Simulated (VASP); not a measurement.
# GaN (P1) in VASP: single point with PBE

Aim: the single point of GaN with PBE.

Program: VASP 6.6.1. These are calculated values, not measurements. Logs are shortened: lines on timing, memory, paths and dates and some standing lists are left out, and cuts for length are marked.

## Step 1: The cell of the first run

The typed cell holds 128 atoms: a = 12.756 Å, b = 12.756 Å, c = 10.385 Å, α = 90.00°, β = 90.00°, γ = 120.00°.

## Step 2: Single point, PBE

Contents of INCAR:

```
SYSTEM = GaN
  PREC = Accurate
  ENCUT = 600
  EDIFF = 1E-6
  ISMEAR = 0
  SIGMA = 0.01
  LREAL = Auto
  LASPH = .True.
  NELM = 120
  ALGO = Normal
  ISIF = 2
  LWAVE = .False.
  LCHARG = .False.
  GGA = PE
  NBANDS = 646
  GGA_COMPAT = .False.
  NCORE = 4
```

Contents of KPOINTS:

```
Automatic mesh
0
Gamma
  1 1 1
  0 0 0
```

Contents of POSCAR:

```
GaN
1.0
   12.7557200000      0.0000000000      0.0000000000
   -6.3778600000     11.0467800000      0.0000000000
    0.0000000000      0.0000000000     10.3847140000
Ga N
64 64
Direct
    0.1739990000      0.0812550000      0.2510630000
    0.0837930000      0.1692860000      0.4941410000
    0.1638230000      0.0846570000      0.7474330000
    0.0733050000      0.1704010000      0.9980330000
    0.1618460000      0.3378600000      0.2446670000
    0.0826850000      0.4167270000      0.5003850000
[... 120 lines left out ...]
    0.9150380000      0.8375690000      0.9331920000
    0.8337300000      0.9177440000      0.6871720000
```

Potentials or basis: VASP PAW PBE potentials, release 64 (Ga_d, N).

Run with:

```bash
cat potpaw_PBE.64/Ga_d/POTCAR potpaw_PBE.64/N/POTCAR > POTCAR
mpirun -np 4 vasp_gam > vasp.out
```

OUTCAR:

```text
SYSTEM = GaN
   PREC = Accurate
   ENCUT = 600
   EDIFF = 1E-6
   ISMEAR = 0
   LREAL = Auto
   LASPH = .True.
   NELM = 120
   ISIF = 2
   GGA = PE

 ion  position               nearest neighbor table
   1  0.174  0.081  0.251-  65 1.90  82 1.92  78 1.94  66 2.07
   2  0.084  0.169  0.494-  69 1.97  65 1.98 113 1.99  68 2.02
   3  0.164  0.085  0.747-  68 1.87  80 1.95  84 1.97  67 1.99
   4  0.073  0.170  0.998- 115 1.85  66 1.97  71 1.97  67 2.05
   5  0.162  0.338  0.245-  70 1.84  69 1.86  86 1.97  66 2.00
   6  0.083  0.417  0.500-  72 1.88 117 1.98  69 1.99  73 2.00
[... 120 lines left out ...]
 127  0.915  0.838  0.933-  64 1.86  63 1.95  16 1.96  60 2.03
 128  0.834  0.918  0.687-  51 1.86  47 1.95  62 1.97  63 1.98

  LATTYP: Found a hexagonal cell.
 ALAT       =    12.7557200000
 C/A-ratio  =     0.8141221350

  Lattice vectors:

 A1 = (  12.7557200000,   0.0000000000,   0.0000000000)
 A2 = (  -6.3778600000,  11.0467800000,   0.0000000000)
 A3 = (   0.0000000000,   0.0000000000,  10.3847140000)

Analysis of symmetry for initial positions (statically):
=====================================================================
 Subroutine PRICEL returns:
 Original cell was already a primitive cell.

 Routine SETGRP: Setting up the symmetry group for a
 hexagonal supercell.

 Subroutine GETGRP returns: Found  1 space group operations
 (whereof  1 operations were pure point group operations)
 out of a pool of 24 trial point group operations.

The static configuration has the point symmetry C_1 .

Analysis of symmetry for dynamics (positions and initial velocities):
=====================================================================
 Subroutine PRICEL returns:
 Original cell was already a primitive cell.

 Routine SETGRP: Setting up the symmetry group for a
 hexagonal supercell.

 Subroutine GETGRP returns: Found  1 space group operations
 (whereof  1 operations were pure point group operations)
 out of a pool of 24 trial point group operations.

The dynamic configuration has the point symmetry C_1 .

 Subroutine INISYM returns: Found  1 space group operations
 (whereof  1 operations are pure point group operations),
 and found     1 'primitive' translations

----------------------------------------------------------------------------------------

                                     Primitive cell

  volume of cell :    1463.3062

  direct lattice vectors                    reciprocal lattice vectors
    12.755720000  0.000000000  0.000000000     0.078396202  0.045262058  0.000000000
    -6.377860000 11.046780000  0.000000000     0.000000000  0.090524117  0.000000000
     0.000000000  0.000000000 10.384714000     0.000000000  0.000000000  0.096295382

  length of vectors
    12.755720000 12.755722110 10.384714000     0.090524132  0.090524117  0.096295382

  position of ions in fractional coordinates (direct lattice)
     0.173999000  0.081255000  0.251063000
     0.083793000  0.169286000  0.494141000
     0.163823000  0.084657000  0.747433000
     0.073305000  0.170401000  0.998033000
     0.161846000  0.337860000  0.244667000
     0.082685000  0.416727000  0.500385000
[... 120 lines left out ...]
     0.915038000  0.837569000  0.933192000
     0.833730000  0.917744000  0.687172000

  ion indices of the primitive-cell ions
   primitive index   ion index
                 1           1
                 2           2
                 3           3
                 4           4
                 5           5
                 6           6
[... 84 lines left out ...]
                91          91
                92          92
   k-points           NKPTS =      1   k-points in BZ     NKDIM =      1   number of bands    NBANDS=    646
   number of dos      NEDOS =    301   number of ions     NIONS =    128
   total plane-waves  NPLWV = 979776
   dimension x,y,z NGX =   108 NGY =  108 NGZ =   84
   dimension x,y,z NGXF=   216 NGYF=  216 NGZF=  168
   ions per type =              64  64
   NGX,Y,Z   is equivalent  to a cutoff of  14.08, 14.08, 13.45 a.u.
   NGXF,Y,Z  is equivalent  to a cutoff of  28.15, 28.15, 26.89 a.u.
 SYSTEM =  GaN
   PREC   = accura    normal or accurate (medium, high low for compatibility)
   ISTART =      0    job   : 0-new  1-cont  2-samecut
   ICHARG =      2    charge: 1-file 2-atom 10-const
   ISPIN  =      1    spin polarized calculation?
   LNONCOLLINEAR =      F non collinear calculations
   LSORBIT =      F    spin-orbit coupling
   LASPH  =      T    aspherical Exc in radial PAW
   ENCUT  =  600.0 eV  44.10 Ry    6.64 a.u.  25.48 25.48 20.74*2*pi/ulx,y,z
   NELM   =    120;   NELMIN=  2; NELMDL= -5     # of ELM steps
   EDIFF  = 0.1E-05   stopping-criterion for ELM
   LREAL  =      T    real-space projection
   EDIFFG = 0.1E-04   stopping-criterion for IOM
   NSW    =      0    number of steps for IOM
   IBRION =     -1    ionic relax: 0-MD 1-quasi-New 2-CG
   NFREE  =      0    steps in history (QN), initial steepest desc. (CG)
   ISIF   =      2    stress and relaxation
   ISYM   =      2    0-nonsym 1-usesym 2-fastsym
   POTIM  = 0.5000    time-step for ionic-motion
   TEBEG  =    0.0;   TEEND  =   0.0 temperature during run
   PSTRESS=    0.0 pullay stress
   NELECT =    1152.0000    total number of electrons
   NUPDOWN=      -1.0000    fix difference up-down
   EMIN   =  10.00;   EMAX   =-10.00  energy-range for DOS
   EFERMI =   0.00;   METHOD = LEGACY
   ISMEAR =     0;   SIGMA  =   0.01  broadening in eV -4-tet -1-fermi 0-gaus
   EFERMI_NEDOS =   21; number of points for ismear=-14 and -15
   IALGO  =     38    algorithm
   IMIX   =      4    mixing-type and parameters
     AMIX     =   0.40;   BMIX     =  1.00
     AMIX_MAG =   1.60;   BMIX_MAG =  1.00
  volume/ion in A,a.u.               =      11.43        77.15
  Fermi-wavevector in a.u.,A,eV,Ry     =   1.511636  2.856578 31.089906  2.285044
  Thomas-Fermi vector in A             =   2.621667
   LORBIT       =      0    0 simple, 1 ext, 2 COOP (PROOUT), +10 PAW based schemes
   GGA     = PE    functional components
   LHFCALC =     F    Hartree Fock is set to
   AEXX    =    0.0000 exact exchange contribution
   IVDW    =     0    specifies the selected vdW correction
   LEPSILON=     F    determine dielectric tensor
   LRPA    =     F    only Hartree local field effects (RPA)
 non-spin polarized calculation
 Gauss-broadening in eV      SIGMA  =   0.01
  energy-cutoff  :      600.00
  volume of cell :     1463.31
 maximum number of plane-waves:     24411
 NGX is ok and might be reduce to   108
   NGX = 51   NGY = 51   NGZ = 41

 number of electron    1152.0000029 magnetization

 Free energy of the ion-electron system (eV)
  ---------------------------------------------------
  ext. energy  EPLUGINS =         0.00000000
  ---------------------------------------------------
  free energy    TOTEN  =      -769.78557844 eV

  energy without entropy =     -769.78557844  energy(sigma->0) =     -769.78557844

 E-fermi :   5.5192     XC(G=0): -11.6582

 val. band max:        5.3996700516   @ k =   0.0000   0.0000   0.0000
 cond. band min:       7.1907887165   @ k =   0.0000   0.0000   0.0000
 fundamental gap:      1.7911186649
 Fermi energy:         5.5192023717

 k-point     1 :       0.0000    0.0000    0.0000
  band No.  band energies     occupation
      1     -10.8376      2.00000
      2     -10.5971      2.00000
      3     -10.5376      2.00000
      4     -10.3847      2.00000
      5     -10.3657      2.00000
      6     -10.3279      2.00000
[... 580 lines left out ...]
    587       9.6323      0.00000
    588       9.6657      0.00000
 [bands above 588 left out]

------------------------ aborting loop because EDIFF is reached ----------------------------------------

  FORCE on cell =-STRESS in cart. coord.  units (eV):
  Direction    XX          YY          ZZ          XY          YZ          ZX
  --------------------------------------------------------------------------------------
  -------------------------------------------------------------------------------------
  Total       57.9342159     58.8050450     56.6726243      2.6193833      0.1947939     -0.4102546
  in kB       63.4323050     64.3857778     62.0509855      2.8679688      0.2132803     -0.4491887
  external PRESSURE =      63.2896894 kB  Pullay stress =       0.0000000 kB

 VOLUME and BASIS-vectors are now :
 -----------------------------------------------------------------------------
  energy-cutoff  :      600.00
  volume of cell :     1463.31
      direct lattice vectors                 reciprocal lattice vectors
    12.755720000  0.000000000  0.000000000     0.078396202  0.045262058  0.000000000
    -6.377860000 11.046780000  0.000000000     0.000000000  0.090524117  0.000000000
     0.000000000  0.000000000 10.384714000     0.000000000  0.000000000  0.096295382

 POSITION                                       TOTAL-FORCE (eV/Angst)
 -----------------------------------------------------------------------------------
      1.70125      0.89761      2.60722        -1.899013      0.328816     -0.535368
     -0.01084      1.87007      5.13151         0.083157     -0.425828      0.029519
      1.54975      0.93519      7.76188         1.461158     -0.469177      0.865246
     -0.15174      1.88238     10.36429         2.085738     -0.169674      0.490885
     -0.09036      3.73227      2.54080         1.263973     -1.258360     -0.618191
     -1.60312      4.60349      5.19636         0.138936      0.067864     -1.123789
[... 120 lines left out ...]
      6.33007      9.25244      9.69093         1.256758     -1.306637      0.473448
      4.78158     10.13812      7.13608         0.078973     -0.773460     -0.363776
 -----------------------------------------------------------------------------------
    total drift:                               -0.004723     -0.010040     -0.010982

  FREE ENERGIE OF THE ION-ELECTRON SYSTEM (eV)
  ---------------------------------------------------
  free  energy   TOTEN  =      -769.7855784407 eV

  energy  without entropy=     -769.7855784407  energy(sigma->0) =     -769.78557844
```

Run time: 20 min. Hardware: 4 MPI ranks of Intel Xeon Platinum 8259CL at 2.50GHz (Skylake/Cascade Lake), shared host; peak memory 0.62 GiB.

Results:

| Quantity | Value |
| --- | --- |
| Free energy | -769.7856 eV |
| Pressure | 6.3 GPa |
| Largest force | 3.487 eV/Å |
| Band gap on the k mesh | 1.79 eV |

Forces on the atoms (eV/Å):
```
Ga  -1.899  0.329 -0.535
Ga   0.083 -0.426  0.030
Ga   1.461 -0.469  0.865
Ga   2.086 -0.170  0.491
Ga   1.264 -1.258 -0.618
Ga   0.139  0.068 -1.124
Ga  -1.437  0.087  0.390
Ga   0.583  0.272  1.557
Ga   1.417 -0.709  1.513
Ga  -2.298  2.262  0.594
Ga  -0.827  0.580 -0.322
Ga  -0.830  0.537 -0.316
Ga   0.195 -0.192  0.544
Ga   0.180  0.201 -0.516
Ga  -0.462  0.784  0.273
Ga  -0.991  1.048 -0.246
Ga   0.400 -0.870  1.576
Ga  -0.473 -1.253  0.735
Ga  -0.658  0.230 -0.151
Ga  -0.324 -0.247 -1.561
Ga   0.362  1.846  0.105
Ga  -0.070 -0.828 -0.466
Ga   0.552 -0.213  0.208
Ga   0.570 -0.320 -1.077
Ga  -1.151  0.138  0.789
Ga   0.409 -1.185 -0.265
Ga   1.389  0.262 -3.187
Ga   1.206  0.523 -0.107
Ga   1.018 -0.307  0.454
Ga  -0.955  0.367 -0.475
Ga   0.989  0.028  0.149
Ga  -0.250 -0.118 -1.535
Ga   1.013 -0.477 -0.473
Ga  -0.452  0.853  1.183
Ga  -1.855 -0.978 -0.775
Ga  -0.092 -0.884  0.334
Ga  -1.346  0.181  1.313
Ga  -0.295 -1.453 -0.559
Ga  -0.971 -0.362 -2.071
Ga  -1.990  1.466  0.969
Ga   0.907 -1.058  0.077
Ga   0.536  0.827  0.951
Ga   1.273 -0.405  0.489
Ga   0.315 -1.299  0.183
Ga  -0.240  0.367 -2.149
Ga   0.994  0.389  0.335
Ga  -0.402 -0.480 -0.871
Ga   1.057 -0.508  0.091
Ga  -0.877 -0.066  0.650
Ga  -0.604 -0.578  0.235
Ga  -0.353  1.324  0.543
Ga   1.544 -1.027  0.776
Ga   0.563 -0.566 -1.728
Ga   0.277 -0.405  0.059
Ga  -0.386  0.801 -1.344
Ga   0.999 -0.437 -0.511
Ga  -0.006 -0.191  0.960
Ga  -0.476  1.975  1.140
Ga  -0.066  1.667  1.322
Ga  -0.705  0.463 -1.010
Ga  -0.640  0.590  0.411
Ga   1.072 -0.682  0.295
Ga  -0.430  0.343  0.254
Ga  -0.791  1.094  0.094
N    0.093  0.615  0.761
N    1.383  0.801 -0.028
N   -0.125  0.503  0.006
N   -1.071  0.735 -0.956
N    0.235  0.284  2.398
N   -1.853  0.838 -0.523
N    1.539 -0.845 -0.879
N    0.078 -0.662  1.325
N    2.460 -1.775 -1.613
N   -0.759  1.618 -0.198
N   -0.823  0.366 -0.873
N    0.843 -1.352  0.565
N    1.470 -0.174 -0.215
N    0.528 -0.509  0.418
N    1.445 -1.310 -0.502
N    0.037 -0.055  0.591
N   -0.058 -0.946 -1.529
N   -0.300 -0.820 -0.142
N    0.238 -0.036  0.222
N    0.162 -0.767 -0.022
N   -0.608  2.039 -1.041
N    0.656 -0.575  0.930
N   -0.714  0.408  0.567
N   -0.185  0.911 -0.038
N   -0.482  0.038 -0.611
N    0.006 -0.641 -0.208
N   -0.042 -0.365  2.787
N    0.291 -0.024  0.546
N   -0.870  0.410 -0.638
N   -0.955  0.602  0.256
N   -1.392  0.055  0.666
N   -0.648  0.301  0.098
N    1.239 -0.057  0.254
N    0.756 -0.203 -0.825
N   -1.013 -0.057  1.037
N    0.156  0.065 -0.507
N    0.395 -0.412  0.063
N   -0.936  0.083  0.119
N    0.958 -0.154  1.073
N    0.875 -0.023  1.170
N   -1.550  0.709 -1.402
N    0.641  0.651 -0.609
N   -0.073 -0.037  1.390
N   -2.694  0.456 -0.795
N   -0.408 -0.740  1.494
N    0.069  0.685  0.059
N   -0.417  1.170 -0.021
N    0.382  0.043  0.676
N    0.468  1.000 -0.295
N   -1.608  0.888 -0.081
N   -1.765  0.037 -0.612
N    2.227  0.146 -1.230
N   -0.673  1.364  1.428
N    1.949 -0.994 -0.226
N   -1.647  0.584  0.379
N    1.334 -1.056 -1.169
N    1.262 -1.724 -0.548
N   -1.206  1.259 -0.135
N    0.660  0.177 -1.083
N   -0.052 -0.769 -1.222
N   -0.842 -0.645  0.253
N    0.348 -1.519  0.199
N    1.257 -1.307  0.473
N    0.079 -0.773 -0.364
```

Caveat: the k points lie up to 0.61 Å⁻¹ apart; forces of over 1 eV/Å act on the atoms, so gaps and moduli don't describe the material at rest.
